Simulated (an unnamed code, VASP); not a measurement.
# Cross-check of SnPHO3 between VASP and the unnamed code, part 2 of 2

Aim: how closely do two programs agree when they are given the same cell, functional and k mesh? The cell is taken from a series of runs on this material, whose earlier steps may have relaxed, scaled, displaced or heated it; both programs get it as it stands.

VASP 6.6.1 and the unnamed code.

So far: The structure; VASP: G0W0 gap, r2SCAN.

**3. The unnamed code: G0W0 gap, r2SCAN**

Level of this step: the unnamed code beside VASP: G0W0 on Kohn-Sham DFT, plane waves, r2SCAN (unnamed code).

The unnamed code runs on its PAW soft_1 files.

The same cell, functional and mesh now go to the unnamed code, which takes its cutoff from its data sets.

The input, input.yaml:

```yaml
crystal:
  lattice:
    - [3.53785, -6.1734, 0.0]
    - [3.53785, 6.1734, 0.0]
    - [-2.4064519505, 0.0, 4.0161146174]
  atoms:
    - { symbol: Sn, position: [0.0346348397, 0.7576168482, 0.9413116492] }
    - { symbol: Sn, position: [0.7576168482, 0.0346348397, 0.4413116492] }
    - { symbol: H, position: [0.4125363365, 0.3019608886, 0.896928282] }
    - { symbol: H, position: [0.3019608886, 0.4125363365, 0.396928282] }
    - { symbol: P, position: [0.6386177545, 0.3656956079, 0.108934328] }
    - { symbol: P, position: [0.3656956079, 0.6386177545, 0.608934328] }
    - { symbol: O, position: [0.762687513, 0.6070401173, 0.4190579079] }
    - { symbol: O, position: [0.6070401173, 0.762687513, 0.9190579079] }
    - { symbol: O, position: [0.5656347291, 0.1431609431, 0.173991049] }
    - { symbol: O, position: [0.1431609431, 0.5656347291, 0.673991049] }
    - { symbol: O, position: [0.7922713772, 0.3988630448, 0.916646784] }
    - { symbol: O, position: [0.3988630448, 0.7922713772, 0.416646784] }
kpoints:
  mp_grid: { grid: [2, 2, 4] }
hamiltonian:
  xc: r2scan
  pseudopotentials: { kind: paw, paw: { folder: soft_1 } }
scf:
  occupations: { method: fixed }
gw:
  n_empty_bands: 374
  ecut_chi: 96
  qp_bands: [v4, c4]
  qp_kpoints: band_edges
  screening: { model: contour_deformation }
```

Launch:

```console
$ dft run input.yaml --threads 2 --pin off --max-ram 92160MiB --backend cuda --events-out ev --progress --plain --runs-dir out --devices 1 --max-vram 13GiB
```

Numbers of over 12 decimals in the logs are rounded to 6 here.

Output:

```text
GPUs: using 1 of 1 available (devices: 1).
Engine: dft, x86_64-unknown-linux-gnu
Pseudopotentials: kind: paw
Pseudopotential: Sn, paw, valence charge 14, recommended cutoff 500 eV (meta_gga), soft_1/Sn.paw
Pseudopotential: H, paw, valence charge 1, recommended cutoff 500 eV (meta_gga), soft_1/H.paw
Pseudopotential: P, paw, valence charge 5, recommended cutoff 500 eV (meta_gga), soft_1/P.paw
Pseudopotential: O, paw, valence charge 6, recommended cutoff 500 eV (meta_gga), soft_1/O.paw
Functional definition: r2SCAN
  parameter k0 = 0.174
  parameter k1 = 0.065
  parameter a1 = 4.9479
  exchange = r2scan_x(k0 = k0, k1 = k1, a1 = a1)
  correlation = r2scan_c
device memory: the entry about to start is reckoned to put 2.6 GiB on a device that reports 38.9 GiB free (of which the cap on the GPU budget leaves the run 13.0 GiB)
GPU FFT provider: cuFFT
GPU libraries: cuBLAS 13.8.2, cuFFT 12.4.0, cuSOLVER 12.3.4
Crystal: 12 atoms, lattice volume = 175.428 Å³
Basis set: ecut = 500 eV, 4457 PW (Γ), exchange–correlation on 216×216×144 points (64 copies of the dense FFT grid, shifted against one another)
Bands: 50, of which v1, the nominal top of the filled ones, is band 38 counted from 1 (37 counted from 0)
Symmetry: 2 space group operations
Space group: Cc (ITA 9), of the structure as read, at distance tolerance 5.6e-5 Å
k-points: 9 of 16 (time reversal used)
Non-local potential: Sn, projectors of the file, l = 0: 2, l = 1: 2, l = 2: 2, l = 3: 1
Non-local potential: H, projectors of the file, l = 0: 2, l = 1: 1
Non-local potential: P, projectors of the file, l = 0: 2, l = 1: 2, l = 2: 1
Non-local potential: O, projectors of the file, l = 0: 2, l = 1: 2, l = 2: 1
PAW form: soft (Blöchl's): semilocal exchange-correlation on the pseudo side does not see the compensation charge
PAW frozen core: Sn, regenerated for the run's functional (the file was generated under x = pbe(κ = 0.804, μ = 0.219515), c = pbe(β = 0.066725))
PAW frozen core: P, regenerated for the run's functional (the file was generated under x = pbe(κ = 0.804, μ = 0.219515), c = pbe(β = 0.066725))
PAW frozen core: O, regenerated for the run's functional (the file was generated under x = pbe(κ = 0.804, μ = 0.219515), c = pbe(β = 0.066725))
PAW one-centre angular grid: Sn, 590 points (default); XC on 160 Gauss nodes
PAW one-centre angular grid: H, 302 points (default); XC on 160 Gauss nodes
PAW one-centre angular grid: P, 302 points (default); XC on 160 Gauss nodes
PAW one-centre angular grid: O, 302 points (default); XC on 160 Gauss nodes
Initial density: superposition of atomic densities (chi_scale 0.1, normalization cell, long waves kept (reshape's long-wave potential 0.29 eV rms))
Initial wavefunctions: pseudopotential atomic-orbital guess
GPU buffer pool allocated for 104976 grid points (all kernels)
GPU transforms: local potential and band sums: pruned to the plane-wave sphere, on 54×54×36
Functional: x = r2scan, c = r2scan; τ floored in thin density (d = 2e-4 eV/Å³)
SCF iter   1: F=—  HF=-17044.721592 eV  |F-HF|=—  |Δ(HF+E_count)|=         —  Δρ=7.87e-2  dr2=9.76e0  dr2_τ=1.00e0  ethr=3.10e-3  ⟨swp⟩=5.0  Hψ=1756  notcnv=0  defer=84
preconditioner: auto → Resta (q_TF=auto, 2.373 Å⁻¹)  ε∞=2.7  [insulator: Δε(μ)=4.107 eV  Ē_g=18.888 eV  n_scr=42 (ndim 8)  ℏωp=24.4 eV  f_vac=0.043  ε∞_Penn≈2.7]
SCF iter   2: F=—  HF=-17043.040403 eV  |F-HF|=—  |Δ(HF+E_count)|=    1.68e0  Δρ=3.76e-2  dr2=1.77e0  dr2_τ=1.55e-1  ethr=3.10e-3  ⟨swp⟩=3.0  Hψ=942  notcnv=0  defer=85
SCF iter   3: F=—  HF=-17043.059341 eV  |F-HF|=—  |Δ(HF+E_count)|=   1.89e-2  Δρ=1.41e-2  dr2=3.08e-1  dr2_τ=2.92e-2  ethr=2.33e-3  ⟨swp⟩=3.1  Hψ=715  notcnv=0  defer=89
SCF iter   4: F=—  HF=-17043.045566 eV  |F-HF|=—  |Δ(HF+E_count)|=   1.38e-2  Δρ=3.55e-3  dr2=1.44e-2  dr2_τ=1.38e-3  ethr=4.05e-4  ⟨swp⟩=3.0  Hψ=896  notcnv=0  defer=90
SCF iter   5: F=—  HF=-17043.050820 eV  |F-HF|=—  |Δ(HF+E_count)|=   5.25e-3  Δρ=7.51e-4  dr2=8.74e-4  dr2_τ=6.31e-5  ethr=1.89e-5  ⟨swp⟩=3.0  Hψ=622  notcnv=0  defer=90
SCF iter   6: F=—  HF=-17043.051405 eV  |F-HF|=—  |Δ(HF+E_count)|=   5.84e-4  Δρ=4.46e-4  dr2=2.89e-4  dr2_τ=3.00e-5  ethr=1.15e-6  ⟨swp⟩=2.4  Hψ=697  notcnv=0  defer=90
SCF iter   7: F=—  HF=-17043.051395 eV  |F-HF|=—  |Δ(HF+E_count)|=   9.70e-6  Δρ=1.66e-4  dr2=4.02e-5  dr2_τ=4.30e-6  ethr=3.80e-7  ⟨swp⟩=2.6  Hψ=636  notcnv=0  defer=87
SCF iter   8: F=—  HF=-17043.051401 eV  |F-HF|=—  |Δ(HF+E_count)|=   6.42e-6  Δρ=3.52e-5  dr2=2.13e-6  dr2_τ=7.66e-8  ethr=5.28e-8  ⟨swp⟩=2.3  Hψ=652  notcnv=0  defer=80
SCF iter   9: F=—  HF=-17043.051403 eV  |F-HF|=—  |Δ(HF+E_count)|=   1.80e-6  Δρ=1.51e-5  dr2=3.29e-7  dr2_τ=2.81e-8  ethr=2.80e-9  ⟨swp⟩=2.6  Hψ=641  notcnv=0  defer=80
SCF iter  10: F=-17043.051403 eV  HF=-17043.051403 eV  |F-HF|=7.86e-9  |Δ(HF+E_count)|=   6.05e-9  Δρ=4.64e-6  dr2=3.00e-8  dr2_τ=3.44e-9  ethr=1.32e-10  ⟨swp⟩=16.1  Hψ=2363  notcnv=0
[...]
E_vtau       = 60.032489  (kinetic-family band-sum trace: ∫τ·v_τ [+ j·A + Jᵃ·Aᵃ] dr)
  E_ewald      = -4028.393175
  E_core_change = 1.097311  (= ΣΔE_core)
  E_smearing   = -0.000000  (= −TS)
  E_closure    = 0.000000  (closes the sum)
  Σ components = -17043.051403   (vs F -17043.051403, Δ=0.00e0)
--- Band table (eV; the first three rows and the last of 9) ---
  k-point 0: bands = [... 34 lower, 2.3561, 2.4352, 3.3784, 4.2964, 8.4940, 9.7242, 9.7884, 10.0069, ... 8 higher]
  k-point 1: bands = [... 34 lower, 2.3221, 2.7044, 3.2132, 3.9995, 8.4668, 9.0597, 9.7942, 10.4068, ... 8 higher]
  k-point 2: bands = [... 34 lower, 2.7346, 2.7346, 3.4290, 3.4290, 8.2236, 8.2236, 10.2455, 10.2455, ... 8 higher]
  k-point 8: bands = [... 34 lower, 2.7315, 2.7315, 3.4833, 3.4833, 8.2813, 8.2813, 9.7100, 9.7100, ... 8 higher]
--- G₀W₀: contour deformation, 6 samples at zero and on the imaginary axis and 1 off it, 16 q-points, 374 empty bands' worth ---
  eigenvalues of the whole cell's RPA ε∞ on this k-mesh (on a slab, of 1 + 4πα/V) = 3.0560, 3.1495, 3.1975; static W/v taken at q = 0 is 0.318445
  gw.qp_kpoints: band_edges: 9 of 9 stored k-points solved, in 1 pass; an edge of the gap read off the rows below is read off those points alone
    ik  band        ε_KS         Σx   Σc(E_QP)       V_xc       Z   E_QP_lin       E_QP  E_QP is
     0    35      2.3561   -24.5083     4.0978   -19.6251  0.7763     1.5621     1.5707  root
     0    36      2.4352   -25.5505     4.5384   -20.3001  0.7670     1.7157     1.7233  root
     0    37      3.3784   -21.4758     2.7421   -17.8800  0.7949     2.5163     2.5248  root
     0    38      4.2964   -20.2077     1.8714   -17.5527  0.8054     3.5069     3.5128  root
     0    39      8.4940    -7.5130    -3.4482   -11.7080  0.8332     9.2461     9.2407  root
     0    40      9.7242    -9.0944    -3.5358   -13.5819  0.8190    10.6859    10.6758  root
     0    41      9.7884    -6.8796    -3.6835   -11.3864  0.8257    10.6196    10.6117  root
     0    42     10.0069    -8.3178    -3.6468   -12.8832  0.8200    10.9353    10.9254  root
     1    35      2.3221   -24.8758     4.2591   -19.8374  0.7719     1.5339     1.5428  root
     1    36      2.7044   -25.4239     4.3731   -20.3612  0.7703     2.0082     2.0149  root
     1    37      3.2132   -20.9505     2.6417   -17.4369  0.7950     2.3322     2.3413  root
     1    38      3.9995   -20.2157     2.0100   -17.3894  0.8035     3.1764     3.1831  root
     1    39      8.4668    -7.8104    -3.4437   -12.0258  0.8308     9.2442     9.2385  root
     1    40      9.0597    -7.4057    -3.3660   -11.5677  0.8250     9.8625     9.8557  root
     1    41      9.7942    -8.2765    -3.6321   -12.8232  0.8228    10.7182    10.7088  root
     1    42     10.4068    -8.5414    -3.6353   -13.1341  0.8219    11.3748    11.3643  root
     2    35      2.7346   -25.4583     4.3044   -20.4606  0.7712     2.0344     2.0412  root
     2    36      2.7346   -25.4583     4.3044   -20.4606  0.7712     2.0344     2.0412  root
     2    37      3.4290   -20.3737     2.3051   -17.2051  0.7987     2.5571     2.5655  root
     2    38      3.4290   -20.3737     2.3051   -17.2051  0.7987     2.5571     2.5655  root
     2    39      8.2236    -7.4430    -3.2429   -11.4217  0.8314     8.9645     8.9594  root
     2    40      8.2236    -7.4430    -3.2429   -11.4217  0.8314     8.9645     8.9594  root
     2    41     10.2455    -8.3053    -3.6340   -12.8705  0.8221    11.1865    11.1766  root
     2    42     10.2455    -8.3053    -3.6340   -12.8705  0.8221    11.1865    11.1766  root
[...]
8    35      2.7315   -25.3103     4.3112   -20.2856  0.7719     2.0108     2.0180  root
     8    36      2.7315   -25.3103     4.3112   -20.2856  0.7719     2.0108     2.0180  root
     8    37      3.4833   -20.2758     2.2071   -17.2051  0.7998     2.6115     2.6198  root
     8    38      3.4833   -20.2758     2.2071   -17.2051  0.7998     2.6115     2.6198  root
     8    39      8.2813    -7.3224    -3.2363   -11.2857  0.8326     9.0131     9.0082  root
     8    40      8.2813    -7.3224    -3.2363   -11.2857  0.8326     9.0131     9.0082  root
     8    41      9.7100    -8.1158    -3.6028   -12.6241  0.8245    10.6247    10.6155  root
     8    42      9.7100    -8.1158    -3.6028   -12.6241  0.8245    10.6247    10.6155  root
```

Elapsed: 26 s, on 1 × NVIDIA H100 80GB HBM3 (shared by up to 6 runs) with 2 threads of AMD EPYC 7R13 (Zen 3), shared host; peak memory 1.9 GiB.

**4. Comparison**

Known differences besides the potentials themselves: VASP keeps PBE cores, the unnamed code makes them for the functional; fixed occupations in the unnamed code, narrow Gaussian smearing in VASP; the cutoff is 500 eV in the unnamed code and 440 eV in VASP; the unnamed code integrates over frequency by contour deformation, VASP on a grid of NOMEGA points; the unnamed code's G0W0 levels solve the quasiparticle equation, VASP's are linearised. Total energies have different zeros and are not compared.

Compared:

| quantity | unnamed code | VASP | difference |
| --- | --- | --- | --- |
| G0W0 gap on the mesh (eV) | 5.45 | 5.41 | +0.04 |
| Kohn-Sham gap under it (eV) | 3.93 | 3.94 | -0.01 |

**5. What came out**

| Item | Value |
| --- | --- |
| difference in G0W0 gap on the mesh (G0W0 gap, r2SCAN) | 0.036 eV |

What this shows: The difference in G0W0 gap on the mesh is 0.036 eV (G0W0 gap, r2SCAN). Such differences can come from data sets, numerical settings and the points named under the comparisons, not from the functional's error against experiment.

[Lines on the potential files, build, host, timing and source positions are cut from VASP's logs without a mark.]

[Logs are printed without paths, hosts, clocks, repeated set-up lines and the standing remarks that a program may print on its own settings, such as how far it seeks lower states.]

[Hosts, paths, dates, database ids (printed as entryN), source tags and the programs' standing remarks are cut or masked in the printed files.]

[VASP runs that did not converge can be left out without a line of their own.]
